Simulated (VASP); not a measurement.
# Y3Mg (P1) in VASP: further runs

Runs on Y3Mg. Level: PBEsol. Tasks: single point.

Program: VASP 6.6.1. These are calculated values, not measurements. Logs are shortened: lines on timing, memory, paths and dates and some standing lists are left out, and cuts for length are marked.

## Step 1: The cell of the first run

The typed cell holds 4 atoms: a = 5.542 Å, b = 5.542 Å, c = 5.542 Å, α = 60.00°, β = 60.00°, γ = 60.00°.

## Step 2: Single point, PBEsol

INCAR reads:

```
SYSTEM = Y3Mg
PREC = Accurate
ENCUT = 520
EDIFF = 1E-7
ISMEAR = -1
SIGMA = 0.15
LREAL = .FALSE.
LASPH = .TRUE.
NELM = 60
ALGO = Normal
ISIF = 2
LWAVE = .FALSE.
LCHARG = .TRUE.
GGA = PS
LELF = .TRUE.
LVHAR = .TRUE.
NBANDS = 26
```

KPOINTS reads:

```
regular mesh
0
G
  4 4 4
  0 0 0
```

POSCAR reads:

```
Y3Mg
1.0
    0.0000000000      3.9185500000      3.9185500000
    3.9185500000      0.0000000000      3.9185500000
    3.9185500000      3.9185500000      0.0000000000
Y Mg
3 1
Direct
    0.4820800000      0.5417000000      0.4738500000
    0.2523700000      0.2298300000      0.2552200000
    0.7422900000      0.7479300000      0.7612900000
    0.0013320089      0.9979720089      0.9908879911
```

Potentials or basis: VASP PAW PBE potentials, release 64 (Y_sv, Mg).

On the command line:

```sh
> cat potpaw_PBE.64/Y_sv/POTCAR potpaw_PBE.64/Mg/POTCAR > POTCAR
> mpirun -np 1 vasp_std > vasp.out
```

OUTCAR:

```text
SYSTEM = Y3Mg
   PREC = Accurate
   ENCUT = 520
   EDIFF = 1E-7
   ISMEAR = -1
   LREAL = .FALSE.
   LASPH = .TRUE.
   NELM = 60
   ISIF = 2
   GGA = PS

 ion  position               nearest neighbor table
   1  0.482  0.542  0.474-   2 3.11   3 3.23   3 3.35   3 3.42   2 3.45   2 3.50   2 3.54   3 3.59
                             4 3.78   4 3.82   4 3.83
   2  0.252  0.230  0.255-   1 3.11   4 3.33   4 3.38   4 3.39   1 3.45   4 3.48   1 3.50   1 3.54
                             3 3.82   3 3.89   3 3.90   3 3.94   3 3.95   3 4.01
   3  0.742  0.748  0.761-   1 3.23   4 3.34   4 3.35   1 3.35   4 3.39   1 3.42   4 3.49   1 3.59
                             2 3.82   2 3.89   2 3.90   2 3.94   2 3.95   2 4.01
   4  0.001  0.998  0.991-   2 3.33   3 3.34   3 3.35   2 3.38   2 3.39   3 3.39   2 3.48   3 3.49
                             1 3.78   1 3.82   1 3.83

  LATTYP: Found a face centered cubic cell.
 ALAT       =     7.8371000000

  Lattice vectors:

 A1 = (   0.0000000000,   3.9185500000,   3.9185500000)
 A2 = (   3.9185500000,   0.0000000000,   3.9185500000)
 A3 = (   3.9185500000,   3.9185500000,   0.0000000000)

Analysis of symmetry for initial positions (statically):
=====================================================================
 Subroutine PRICEL returns:
 Original cell was already a primitive cell.

 Routine SETGRP: Setting up the symmetry group for a
 face centered cubic supercell.

 Subroutine GETGRP returns: Found  1 space group operations
 (whereof  1 operations were pure point group operations)
 out of a pool of 48 trial point group operations.

The static configuration has the point symmetry C_1 .

Analysis of symmetry for dynamics (positions and initial velocities):
=====================================================================
 Subroutine PRICEL returns:
 Original cell was already a primitive cell.

 Routine SETGRP: Setting up the symmetry group for a
 face centered cubic supercell.

 Subroutine GETGRP returns: Found  1 space group operations
 (whereof  1 operations were pure point group operations)
 out of a pool of 48 trial point group operations.

The dynamic configuration has the point symmetry C_1 .

 Subroutine INISYM returns: Found  1 space group operations
 (whereof  1 operations are pure point group operations),
 and found     1 'primitive' translations

----------------------------------------------------------------------------------------

                                     Primitive cell

  volume of cell :     120.3389

  direct lattice vectors                    reciprocal lattice vectors
     0.000000000  3.918550000  3.918550000    -0.127598219  0.127598219  0.127598219
     3.918550000  0.000000000  3.918550000     0.127598219 -0.127598219  0.127598219
     3.918550000  3.918550000  0.000000000     0.127598219  0.127598219 -0.127598219

  length of vectors
     5.541666555  5.541666555  5.541666555     0.221006598  0.221006598  0.221006598

  position of ions in fractional coordinates (direct lattice)
     0.482080000  0.541700000  0.473850000
     0.252370000  0.229830000  0.255220000
     0.742290000  0.747930000  0.761290000
     0.001332009  0.997972009  0.990887991

  ion indices of the primitive-cell ions
   primitive index   ion index
                 1           1
                 2           2
                 3           3
                 4           4

----------------------------------------------------------------------------------------

 KPOINTS: regular mesh

Automatic generation of k-mesh.
 Grid dimensions read from file:
 generate k-points for:    4    4    4

 Generating k-lattice:

  Cartesian coordinates                     Fractional coordinates (reciprocal lattice)
    -0.031899555  0.031899555  0.031899555     0.250000000  0.000000000  0.000000000
     0.031899555 -0.031899555  0.031899555     0.000000000  0.250000000  0.000000000
     0.031899555  0.031899555 -0.031899555     0.000000000  0.000000000  0.250000000

  Length of vectors
     0.055251649  0.055251649  0.055251649

  Shift w.r.t. Gamma in fractional coordinates (k-lattice)
     0.000000000  0.000000000  0.000000000

 Subroutine IBZKPT returns following result:
 ===========================================

 Found     36 irreducible k-points:

 Following reciprocal coordinates:
            Coordinates               Weight
  0.000000  0.000000  0.000000      1.000000
  0.250000  0.000000  0.000000      2.000000
  0.000000  0.250000  0.000000      2.000000
  0.000000  0.000000  0.250000      2.000000
  0.250000  0.250000  0.250000      2.000000
  0.500000  0.000000  0.000000      1.000000
[... 16 lines left out ...]
  0.250000  0.500000  0.500000      2.000000
  0.500000  0.000000  0.250000      2.000000
 [... further k-points ...]
   k-points           NKPTS =     36   k-points in BZ     NKDIM =     36   number of bands    NBANDS=     26
   number of dos      NEDOS =    301   number of ions     NIONS =      4
   total plane-waves  NPLWV =  74088
   dimension x,y,z NGX =    42 NGY =   42 NGZ =   42
   dimension x,y,z NGXF=    84 NGYF=   84 NGZF=   84
   ions per type =               3   1
   NGX,Y,Z   is equivalent  to a cutoff of  12.60, 12.60, 12.60 a.u.
   NGXF,Y,Z  is equivalent  to a cutoff of  25.20, 25.20, 25.20 a.u.
 SYSTEM =  Y3Mg
   PREC   = accura    normal or accurate (medium, high low for compatibility)
   ISTART =      0    job   : 0-new  1-cont  2-samecut
   ICHARG =      2    charge: 1-file 2-atom 10-const
   ISPIN  =      1    spin polarized calculation?
   LNONCOLLINEAR =      F non collinear calculations
   LSORBIT =      F    spin-orbit coupling
   LASPH  =      T    aspherical Exc in radial PAW
   ENCUT  =  520.0 eV  38.22 Ry    6.18 a.u.  10.30 10.30 10.30*2*pi/ulx,y,z
   NELM   =     60;   NELMIN=  2; NELMDL= -5     # of ELM steps
   EDIFF  = 0.1E-06   stopping-criterion for ELM
   LREAL  =      F    real-space projection
   EDIFFG = 0.1E-05   stopping-criterion for IOM
   NSW    =      0    number of steps for IOM
   IBRION =     -1    ionic relax: 0-MD 1-quasi-New 2-CG
   NFREE  =      0    steps in history (QN), initial steepest desc. (CG)
   ISIF   =      2    stress and relaxation
   ISYM   =      2    0-nonsym 1-usesym 2-fastsym
   POTIM  = 0.5000    time-step for ionic-motion
   TEBEG  =    0.0;   TEEND  =   0.0 temperature during run
   PSTRESS=    0.0 pullay stress
   NELECT =      35.0000    total number of electrons
   NUPDOWN=      -1.0000    fix difference up-down
   EMIN   =  10.00;   EMAX   =-10.00  energy-range for DOS
   EFERMI =   0.00;   METHOD = LEGACY
   ISMEAR =    -1;   SIGMA  =   0.15  broadening in eV -4-tet -1-fermi 0-gaus
   EFERMI_NEDOS =   21; number of points for ismear=-14 and -15
   IALGO  =     38    algorithm
   IMIX   =      4    mixing-type and parameters
     AMIX     =   0.40;   BMIX     =  1.00
     AMIX_MAG =   1.60;   BMIX_MAG =  1.00
  volume/ion in A,a.u.               =      30.08       203.02
  Fermi-wavevector in a.u.,A,eV,Ry     =   1.084665  2.049719 16.007217  1.176497
  Thomas-Fermi vector in A             =   2.220760
   LORBIT       =      0    0 simple, 1 ext, 2 COOP (PROOUT), +10 PAW based schemes
   GGA     = PS    functional components
   LHFCALC =     F    Hartree Fock is set to
   AEXX    =    0.0000 exact exchange contribution
   IVDW    =     0    specifies the selected vdW correction
   LEPSILON=     F    determine dielectric tensor
   LRPA    =     F    only Hartree local field effects (RPA)
 non-spin polarized calculation
  energy-cutoff  :      520.00
  volume of cell :      120.34
 maximum number of plane-waves:      3287
 NGX is ok and might be reduce to    42
   NGX = 21   NGY = 21   NGZ = 21

 number of electron      35.0000000 magnetization

 Free energy of the ion-electron system (eV)
  ---------------------------------------------------
  ext. energy  EPLUGINS =         0.00000000
  ---------------------------------------------------
  free energy    TOTEN  =       -22.03017458 eV

  energy without entropy =      -21.61506219  energy(sigma->0) =      -21.82261839

 E-fermi :   2.8665     XC(G=0):  -9.3706

 val. band max:        2.8409530824   @ k =   0.5000   0.5000   0.5000
 cond. band min:       2.8825715656   @ k =   0.0000   0.2500   0.0000
 fundamental gap:      0.0416184832
 Fermi energy:         2.8664750983

 k-point     1 :       0.0000    0.0000    0.0000
  band No.  band energies     occupation
      1     -39.8739      2.00000
      2     -39.8066      2.00000
      3     -39.7268      2.00000
      4     -20.1221      2.00000
      5     -20.0465      2.00000
      6     -19.9508      2.00000
[... 18 lines left out ...]
     25       6.2118      0.00000
     26       6.5156      0.00000

 k-point     2 :       0.2500    0.0000    0.0000
  band No.  band energies     occupation
      1     -39.8608      2.00000
      2     -39.8103      2.00000
      3     -39.7363      2.00000
      4     -20.1418      2.00000
      5     -20.0477      2.00000
      6     -19.9806      2.00000
[... 18 lines left out ...]
     25       6.4625      0.00000
     26       6.6621      0.00000

 k-point     3 :       0.0000    0.2500    0.0000
  band No.  band energies     occupation
      1     -39.8602      2.00000
      2     -39.8083      2.00000
      3     -39.7390      2.00000
      4     -20.1248      2.00000
      5     -20.0675      2.00000
      6     -19.9903      2.00000
[... 18 lines left out ...]
     25       6.5713      0.00000
     26       6.6675      0.00000

 k-point     4 :       0.0000    0.0000    0.2500
  band No.  band energies     occupation
      1     -39.8595      2.00000
      2     -39.8110      2.00000
      3     -39.7370      2.00000
      4     -20.1433      2.00000
      5     -20.0433      2.00000
      6     -19.9881      2.00000
[... 18 lines left out ...]
     25       6.5314      0.00000
     26       6.6043      0.00000

 k-point     5 :       0.2500    0.2500    0.2500
  band No.  band energies     occupation
      1     -39.8613      2.00000
      2     -39.8099      2.00000
      3     -39.7363      2.00000
      4     -20.1386      2.00000
      5     -20.0553      2.00000
      6     -19.9746      2.00000
[... 18 lines left out ...]
     25       6.4393      0.00000
     26       6.6841      0.00000

 k-point     6 :       0.5000    0.0000    0.0000
  band No.  band energies     occupation
      1     -39.8421      2.00000
      2     -39.8181      2.00000
      3     -39.7475      2.00000
      4     -20.1459      2.00000
      5     -20.0546      2.00000
      6     -19.9873      2.00000
[... 427 lines left out ...]
 k-point    21 :       0.0000    0.2500    0.5000
  band No.  band energies     occupation
      1     -39.8307      2.00000
      2     -39.8203      2.00000
      3     -39.7568      2.00000
      4     -20.1655      2.00000
      5     -20.0625      2.00000
      6     -19.9954      2.00000
[... 18 lines left out ...]
     25       5.9897      0.00000
     26       6.2770      0.00000

 k-point    22 :      -0.2500    0.2500   -0.2500
  band No.  band energies     occupation
      1     -39.8393      2.00000
      2     -39.8110      2.00000
      3     -39.7575      2.00000
      4     -20.1420      2.00000
      5     -20.1158      2.00000
      6     -19.9769      2.00000
[... 18 lines left out ...]
     25       6.0201      0.00000
     26       6.2245      0.00000

 k-point    23 :       0.2500    0.5000    0.5000
  band No.  band energies     occupation
      1     -39.8360      2.00000
      2     -39.8160      2.00000
      3     -39.7557      2.00000
      4     -20.1755      2.00000
      5     -20.0548      2.00000
      6     -19.9844      2.00000
[... 18 lines left out ...]
     25       5.9464      0.00000
     26       6.1868      0.00000

 k-point    24 :       0.5000    0.0000    0.2500
  band No.  band energies     occupation
      1     -39.8385      2.00000
      2     -39.8159      2.00000
      3     -39.7532      2.00000
      4     -20.1635      2.00000
      5     -20.1014      2.00000
      6     -19.9546      2.00000
[... 18 lines left out ...]
     25       5.9672      0.00000
     26       6.1654      0.00000

 [... further k-points ...]

------------------------ aborting loop because EDIFF is reached ----------------------------------------

  FORCE on cell =-STRESS in cart. coord.  units (eV):
  Direction    XX          YY          ZZ          XY          YZ          ZX
  --------------------------------------------------------------------------------------
  -------------------------------------------------------------------------------------
  Total       -1.0139138     -1.2628033     -1.1541686     -0.1218285     -0.3490322      0.0894118
  in kB      -13.4991196    -16.8128030    -15.3664538     -1.6220095     -4.6469708      1.1904174
  external PRESSURE =     -15.2261255 kB  Pullay stress =       0.0000000 kB

 VOLUME and BASIS-vectors are now :
 -----------------------------------------------------------------------------
  energy-cutoff  :      520.00
  volume of cell :      120.34
      direct lattice vectors                 reciprocal lattice vectors
     0.000000000  3.918550000  3.918550000    -0.127598219  0.127598219  0.127598219
     3.918550000  0.000000000  3.918550000     0.127598219 -0.127598219  0.127598219
     3.918550000  3.918550000  0.000000000     0.127598219  0.127598219 -0.127598219

 POSITION                                       TOTAL-FORCE (eV/Angst)
 -----------------------------------------------------------------------------------
      3.97948      3.74586      4.01173        -0.252725      0.669419     -0.531678
      1.90069      1.98902      1.88952         0.307734     -0.461234      0.422217
      5.91395      5.89185      5.83950        -0.134783     -0.351341      0.243772
      7.79345      3.88806      3.91582         0.079774      0.143156     -0.134311
 -----------------------------------------------------------------------------------
    total drift:                                0.000126     -0.000189      0.000154

  FREE ENERGIE OF THE ION-ELECTRON SYSTEM (eV)
  ---------------------------------------------------
  free  energy   TOTEN  =       -22.0301745805 eV

  energy  without entropy=      -21.6150621935  energy(sigma->0) =      -21.82261839
```

Run time: 5.8 min. Hardware: 1 thread of Intel Xeon 8259CL, shared host; peak memory 0.33 GiB.

Results:

```
Free energy            : -22.0302 eV
Pressure               : -1.5 GPa
Largest force          : 0.891 eV/Å
Band gap on the k mesh : zero (an odd number of electrons rules out a gap without spin polarisation)
```

Forces in eV/Å, atoms in the order of the input:
```
Y   -0.253  0.669 -0.532
Y    0.308 -0.461  0.422
Y   -0.135 -0.351  0.244
Mg   0.080  0.143 -0.134
```

Caveat: the PAW data sets were made with another functional, which shifts forces and pressure a little.

## Step 3: Single point, PBEsol

INCAR reads:

```
PREC     = Accurate       # precision mode
ENCUT    = 520            # plane-wave cutoff, eV
EDIFF    = 1E-6           # SCF threshold, eV
ISMEAR   = -1             # smearing method
SIGMA    = 0.15           # smearing width, eV
LREAL    = False          # projectors in reciprocal space
LASPH    = True           # aspherical terms in the spheres
NELM     = 100            # most SCF steps
ALGO     = Normal         # electronic algorithm
ISIF     = 2              # what is computed and relaxed
LWAVE    = False          # write WAVECAR
LCHARG   = False          # write CHGCAR
GGA      = PS             # functional
NBANDS   = 26             # bands
```

KPOINTS reads:

```
Automatic mesh
0
Gamma
  4 4 4
```

Edit POSCAR of step 2 so:

```diff
@@ -11,2 +11,2 @@
     0.7422900000      0.7479300000      0.7612900000
-    0.0013320089      0.9979720089      0.9908879911
+   -0.0005819644      0.9960580356      0.9928019644
```

Potentials or basis: VASP PAW PBE potentials, release 64 (Y_sv, Mg).

On the command line:

```sh
> cat potpaw_PBE.64/Y_sv/POTCAR potpaw_PBE.64/Mg/POTCAR > POTCAR
> mpirun -np 1 vasp_std > vasp.out
```

It took 4.3 min on 1 thread of Intel Xeon 8259CL, shared host; peak memory 0.33 GiB.

Results (log left out):

```
Free energy            : -22.0319 eV
Pressure               : -1.5 GPa
Largest force          : 0.890 eV/Å
Band gap on the k mesh : zero (an odd number of electrons rules out a gap without spin polarisation)
```

Forces on the atoms (eV/Å):
```
Y   -0.253  0.669 -0.530
Y    0.310 -0.461  0.402
Y   -0.136 -0.354  0.224
Mg   0.079  0.146 -0.096
```

Stress tensor (GPa, compression positive):
```
-1.37 -0.16  0.12
-0.16 -1.70 -0.45
 0.12 -0.45 -1.56
```

Levels at points of the mesh, in eV from the Fermi level:
```csv
k point,band 15,band 16,band 17,band 18,band 19,band 20
"(0.00, 0.00, 0.00)",-0.94,-0.67,-0.66,-0.64,0.49,0.56
"(0.50, 0.00, 0.00)",-0.89,-0.88,-0.04,0.26,0.35,0.49
"(0.00, 0.50, 0.00)",-0.90,-0.86,-0.10,0.10,0.19,0.50
"(0.00, 0.00, 0.50)",-0.90,-0.87,-0.09,0.14,0.31,0.49
"(0.50, 0.50, 0.50)",-0.89,-0.89,-0.03,0.31,0.33,0.50
"(0.50, 0.50, 0.00)",-1.54,-1.47,0.09,0.26,0.28,0.51
"(0.00, 0.50, 0.50)",-1.54,-1.47,0.09,0.24,0.27,0.49
"(0.50, 0.00, 0.50)",-1.54,-1.46,0.11,0.28,0.30,0.54
```

Caveat: the PAW data sets were made with another functional, which shifts forces and pressure a little.

The gap in the log of VASP goes by the Fermi energy; the results here count the filled bands.